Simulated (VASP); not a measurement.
# ScCu2 in VASP: work function with PBE

Aim: the work function of ScCu2 with PBE.

Program: VASP 6.6.1. These are calculated values, not measurements. Logs are shortened: lines on timing, memory, paths and dates and some standing lists are left out, and cuts for length are marked.

### 1 The cell of the first run

The cell holds a slab with vacuum, 9 atoms: a = 3.276 Å, b = 3.276 Å, c = 26.041 Å, α = 90.00°, β = 90.00°, γ = 90.00°.

### 2 Work function, PBE (the (0 0 1) slab of ScCu2, cut from the database cell, not relaxed)

Input file INCAR:

```
SYSTEM = ScCu2
  ALGO = Normal
  DIPOL = 0.5 0.5 0.499
  EDIFF = 1E-6
  ENCUT = 520
  GGA = PE
  IDIPOL = 3
  ISIF = 2
  ISMEAR = 0
  LASPH = .True.
  LCHARG = .True.
  LDIPOL = .True.
  LELF = .True.
  LREAL = .False.
  LVACPOTAV = .True.
  LVHAR = .True.
  LWAVE = .False.
  NELM = 60
  PREC = Accurate
  SIGMA = 0.05
```

Input file KPOINTS:

```
k-points
0
Gamma
  8 8 1
  0 0 0
```

Input file POSCAR:

```
ScCu2
1.0
    3.2758644930      0.0000000000      0.0000000000
    0.0000000000      3.2758644930      0.0000000000
    0.0000000000      0.0000000000     26.0413438654
Cu Sc
6 3
Direct
    0.5000000000      0.5000000000      0.2880035700
    0.0000000000      0.0000000000      0.3366997663
    0.0000000000      0.0000000000      0.4478614747
    0.5000000000      0.5000000000      0.4965576710
    0.5000000000      0.5000000000      0.6077193795
    0.0000000000      0.0000000000      0.6564155758
    0.5000000000      0.5000000000      0.3922806205
    0.0000000000      0.0000000000      0.5521385253
    0.5000000000      0.5000000000      0.7119964300
```

Potentials or basis: VASP PAW PBE potentials, release 64 (Cu, Sc_sv).

Command:

```bash
> cat potpaw_PBE.64/Cu/POTCAR potpaw_PBE.64/Sc_sv/POTCAR > POTCAR
> mpirun -np 1 vasp_std > vasp.out
```

OUTCAR:

```text
SYSTEM = ScCu2
   EDIFF = 1E-6
   ENCUT = 520
   GGA = PE
   ISIF = 2
   ISMEAR = 0
   LASPH = .True.
   LREAL = .False.
   NELM = 60
   PREC = Accurate

 ion  position               nearest neighbor table
   1  0.500  0.500  0.288-   2 2.64   2 2.64   2 2.64   2 2.64   7 2.72
   2  0.000  0.000  0.337-   1 2.64   1 2.64   1 2.64   1 2.64   7 2.73   7 2.73   7 2.73   7 2.73

   3  0.000  0.000  0.448-   4 2.64   4 2.64   4 2.64   4 2.64   8 2.72   7 2.73   7 2.73   7 2.73
                             7 2.73
   4  0.500  0.500  0.497-   3 2.64   3 2.64   3 2.64   3 2.64   7 2.72   8 2.73   8 2.73   8 2.73
                             8 2.73
   5  0.500  0.500  0.608-   6 2.64   6 2.64   6 2.64   6 2.64   9 2.72   8 2.73   8 2.73   8 2.73
                             8 2.73
   6  0.000  0.000  0.656-   5 2.64   5 2.64   5 2.64   5 2.64   8 2.72   9 2.73   9 2.73   9 2.73
                             9 2.73
   7  0.500  0.500  0.392-   4 2.72   1 2.72   3 2.73   3 2.73   3 2.73   3 2.73   2 2.73   2 2.73
                             2 2.73   2 2.73
   8  0.000  0.000  0.552-   6 2.72   3 2.72   5 2.73   5 2.73   5 2.73   5 2.73   4 2.73   4 2.73
                             4 2.73   4 2.73
   9  0.500  0.500  0.712-   5 2.72   6 2.73   6 2.73   6 2.73   6 2.73

  LATTYP: Found a simple tetragonal cell.
 ALAT       =     3.2758644930
 C/A-ratio  =     7.9494569818

  Lattice vectors:

 A1 = (   3.2758644930,   0.0000000000,   0.0000000000)
 A2 = (   0.0000000000,   3.2758644930,   0.0000000000)
 A3 = (   0.0000000000,   0.0000000000,  26.0413438654)

Analysis of symmetry for initial positions (statically):
=====================================================================
 Subroutine PRICEL returns:
 Original cell was already a primitive cell.

 Routine SETGRP: Setting up the symmetry group for a
 simple tetragonal supercell.

 Subroutine GETGRP returns: Found  8 space group operations
 (whereof  8 operations were pure point group operations)
 out of a pool of 16 trial point group operations.

The static configuration has the point symmetry C_4v.

Analysis of symmetry for dynamics (positions and initial velocities):
=====================================================================
 Subroutine PRICEL returns:
 Original cell was already a primitive cell.

 Routine SETGRP: Setting up the symmetry group for a
 simple tetragonal supercell.

 Subroutine GETGRP returns: Found  8 space group operations
 (whereof  8 operations were pure point group operations)
 out of a pool of 16 trial point group operations.

The dynamic configuration has the point symmetry C_4v.

 Subroutine INISYM returns: Found  8 space group operations
 (whereof  8 operations are pure point group operations),
 and found     1 'primitive' translations

----------------------------------------------------------------------------------------

                                     Primitive cell

  volume of cell :     279.4572

  direct lattice vectors                    reciprocal lattice vectors
     3.275864493  0.000000000  0.000000000     0.305262932  0.000000000  0.000000000
     0.000000000  3.275864493  0.000000000     0.000000000  0.305262932  0.000000000
     0.000000000  0.000000000 26.041343865     0.000000000  0.000000000  0.038400476

  length of vectors
     3.275864493  3.275864493 26.041343865     0.305262932  0.305262932  0.038400476

  position of ions in fractional coordinates (direct lattice)
     0.500000000  0.500000000  0.288003570
     0.000000000  0.000000000  0.336699766
     0.000000000  0.000000000  0.447861475
     0.500000000  0.500000000  0.496557671
     0.500000000  0.500000000  0.607719379
     0.000000000  0.000000000  0.656415576
     0.500000000  0.500000000  0.392280621
     0.000000000  0.000000000  0.552138525
     0.500000000  0.500000000  0.711996430

  ion indices of the primitive-cell ions
   primitive index   ion index
                 1           1
                 2           2
                 3           3
                 4           4
                 5           5
                 6           6
                 7           7
                 8           8
                 9           9

----------------------------------------------------------------------------------------

 KPOINTS: k-points

Automatic generation of k-mesh.
 Grid dimensions read from file:
 generate k-points for:    8    8    1

 Generating k-lattice:

  Cartesian coordinates                     Fractional coordinates (reciprocal lattice)
     0.038157867  0.000000000  0.000000000     0.125000000  0.000000000  0.000000000
     0.000000000  0.038157867  0.000000000     0.000000000  0.125000000  0.000000000
     0.000000000  0.000000000  0.038400476     0.000000000  0.000000000  1.000000000

  Length of vectors
     0.038157867  0.038157867  0.038400476

  Shift w.r.t. Gamma in fractional coordinates (k-lattice)
     0.000000000  0.000000000  0.000000000

 Subroutine IBZKPT returns following result:
 ===========================================

 Found     15 irreducible k-points:

 Following reciprocal coordinates:
            Coordinates               Weight
  0.000000  0.000000  0.000000      1.000000
  0.125000  0.000000  0.000000      4.000000
  0.250000  0.000000  0.000000      4.000000
  0.375000  0.000000  0.000000      4.000000
  0.500000  0.000000  0.000000      2.000000
  0.125000  0.125000  0.000000      4.000000
  0.250000  0.125000  0.000000      8.000000
  0.375000  0.125000  0.000000      8.000000
  0.500000  0.125000  0.000000      4.000000
  0.250000  0.250000  0.000000      4.000000
  0.375000  0.250000  0.000000      8.000000
  0.500000  0.250000  0.000000      4.000000
  0.375000  0.375000  0.000000      4.000000
  0.500000  0.375000  0.000000      4.000000
  0.500000  0.500000  0.000000      1.000000
   k-points           NKPTS =     15   k-points in BZ     NKDIM =     15   number of bands    NBANDS=     59
   number of dos      NEDOS =    301   number of ions     NIONS =      9
   total plane-waves  NPLWV = 112896
   dimension x,y,z NGX =    24 NGY =   24 NGZ =  196
   dimension x,y,z NGXF=    48 NGYF=   48 NGZF=  392
   ions per type =               6   3
   NGX,Y,Z   is equivalent  to a cutoff of  12.18, 12.18, 12.51 a.u.
   NGXF,Y,Z  is equivalent  to a cutoff of  24.36, 24.36, 25.02 a.u.
 SYSTEM =  ScCu2
   PREC   = accura    normal or accurate (medium, high low for compatibility)
   ISTART =      0    job   : 0-new  1-cont  2-samecut
   ICHARG =      2    charge: 1-file 2-atom 10-const
   ISPIN  =      1    spin polarized calculation?
   LNONCOLLINEAR =      F non collinear calculations
   LSORBIT =      F    spin-orbit coupling
   LASPH  =      T    aspherical Exc in radial PAW
   ENCUT  =  520.0 eV  38.22 Ry    6.18 a.u.   6.09  6.09 48.42*2*pi/ulx,y,z
   NELM   =     60;   NELMIN=  2; NELMDL= -5     # of ELM steps
   EDIFF  = 0.1E-05   stopping-criterion for ELM
   LREAL  =      F    real-space projection
   EDIFFG = 0.1E-04   stopping-criterion for IOM
   NSW    =      0    number of steps for IOM
   IBRION =     -1    ionic relax: 0-MD 1-quasi-New 2-CG
   NFREE  =      0    steps in history (QN), initial steepest desc. (CG)
   ISIF   =      2    stress and relaxation
   ISYM   =      2    0-nonsym 1-usesym 2-fastsym
   POTIM  = 0.5000    time-step for ionic-motion
   TEBEG  =    0.0;   TEEND  =   0.0 temperature during run
   PSTRESS=    0.0 pullay stress
   NELECT =      99.0000    total number of electrons
   NUPDOWN=      -1.0000    fix difference up-down
   EMIN   =  10.00;   EMAX   =-10.00  energy-range for DOS
   EFERMI =   0.00;   METHOD = LEGACY
   ISMEAR =     0;   SIGMA  =   0.05  broadening in eV -4-tet -1-fermi 0-gaus
   EFERMI_NEDOS =   21; number of points for ismear=-14 and -15
   IALGO  =     38    algorithm
   IMIX   =      4    mixing-type and parameters
     AMIX     =   0.40;   BMIX     =  1.00
     AMIX_MAG =   1.60;   BMIX_MAG =  1.00
  volume/ion in A,a.u.               =      31.05       209.54
  Fermi-wavevector in a.u.,A,eV,Ry     =   1.158372  2.189006 18.256655  1.341826
  Thomas-Fermi vector in A             =   2.294975
   LORBIT       =      0    0 simple, 1 ext, 2 COOP (PROOUT), +10 PAW based schemes
   GGA     = PE    functional components
   LHFCALC =     F    Hartree Fock is set to
   AEXX    =    0.0000 exact exchange contribution
   IVDW    =     0    specifies the selected vdW correction
   LEPSILON=     F    determine dielectric tensor
   LRPA    =     F    only Hartree local field effects (RPA)
 non-spin polarized calculation
 Gauss-broadening in eV      SIGMA  =   0.05
  energy-cutoff  :      520.00
  volume of cell :      279.46
 maximum number of plane-waves:      7608
   NGX = 13   NGY = 13   NGZ = 97

 dipolmoment           0.000000      0.000000      0.001464 electrons x Angstroem

 number of electron      98.9999858 magnetization

 dipolmoment           0.000000      0.000000     -0.023734 electrons x Angstroem

 Free energy of the ion-electron system (eV)
  ---------------------------------------------------
  ext. energy  EPLUGINS =         0.00000000
  ---------------------------------------------------
  free energy    TOTEN  =       -41.11828703 eV

  energy without entropy =      -41.11128784  energy(sigma->0) =      -41.11478743

 E-fermi :   1.2595     XC(G=0):  -6.4829

 val. band max:        1.2449914730   @ k =   0.5000   0.3750   0.0000
 cond. band min:       1.2763296322   @ k =   0.1250   0.0000   0.0000
 fundamental gap:      0.0313381593
 Fermi energy:         1.2594698588

 k-point     1 :       0.0000    0.0000    0.0000
  band No.  band energies     occupation
      1     -48.9029      2.00000
      2     -48.1853      2.00000
      3     -48.1549      2.00000
      4     -27.6121      2.00000
      5     -27.3898      2.00000
      6     -27.3898      2.00000
[... 919 lines left out ...]
     58       3.7128      0.00000
     59       4.2335      0.00000

------------------------ aborting loop because EDIFF is reached ----------------------------------------

  FORCE on cell =-STRESS in cart. coord.  units (eV):
  Direction    XX          YY          ZZ          XY          YZ          ZX
  --------------------------------------------------------------------------------------
  -------------------------------------------------------------------------------------
  Total       -0.3006995     -0.3006995      0.1685031      0.0000000      0.0000000     -0.0000000
  in kB       -1.7239634     -1.7239634      0.9660578      0.0000000      0.0000000     -0.0000000
  external PRESSURE =      -0.8272896 kB  Pullay stress =       0.0000000 kB

 VOLUME and BASIS-vectors are now :
 -----------------------------------------------------------------------------
  energy-cutoff  :      520.00
  volume of cell :      279.46
      direct lattice vectors                 reciprocal lattice vectors
     3.275864493  0.000000000  0.000000000     0.305262932  0.000000000  0.000000000
     0.000000000  3.275864493  0.000000000     0.000000000  0.305262932  0.000000000
     0.000000000  0.000000000 26.041343865     0.000000000  0.000000000  0.038400476

 POSITION                                       TOTAL-FORCE (eV/Angst)
 -----------------------------------------------------------------------------------
      1.63793      1.63793      7.50000        -0.000000     -0.000000      0.600752
      0.00000      0.00000      8.76811        -0.000000     -0.000000     -0.565719
      0.00000      0.00000     11.66291        -0.000000     -0.000000      0.037697
      1.63793      1.63793     12.93103        -0.000000     -0.000000      0.019927
      1.63793      1.63793     15.82583        -0.000000     -0.000000      0.149084
      0.00000      0.00000     17.09394        -0.000000     -0.000000      0.253549
      1.63793      1.63793     10.21551        -0.000000      0.000000     -0.251615
      0.00000      0.00000     14.37843         0.000000     -0.000000     -0.091586
      1.63793      1.63793     18.54134         0.000000     -0.000000     -0.152090
 -----------------------------------------------------------------------------------
    total drift:                                0.000000     -0.000000     -0.001233

  FREE ENERGIE OF THE ION-ELECTRON SYSTEM (eV)
  ---------------------------------------------------
  free  energy   TOTEN  =       -41.1182870305 eV

  energy  without entropy=      -41.1112878366  energy(sigma->0) =      -41.11478743

 vacuum level on the upper side and lower side of the slab         4.644         5.047
```

Wall time 31 min (1 thread of AMD EPYC, shared host); peak memory 0.4 GiB.

Results:

| Property | Result |
| --- | --- |
| Free energy | -41.1183 eV |
| Largest force | 0.601 eV/Å |
| Band gap on the k mesh | none (metal or under the smearing width) |
| Work function of the upper face | 3.38 eV |
| Work function of the lower face | 3.79 eV |

Forces on the atoms (eV/Å):
```
Cu   0.000  0.000  0.601
Cu   0.000  0.000 -0.566
Cu   0.000  0.000  0.038
Cu   0.000  0.000  0.020
Cu   0.000  0.000  0.149
Cu   0.000  0.000  0.254
Sc   0.000  0.000 -0.252
Sc   0.000  0.000 -0.092
Sc   0.000  0.000 -0.152
```
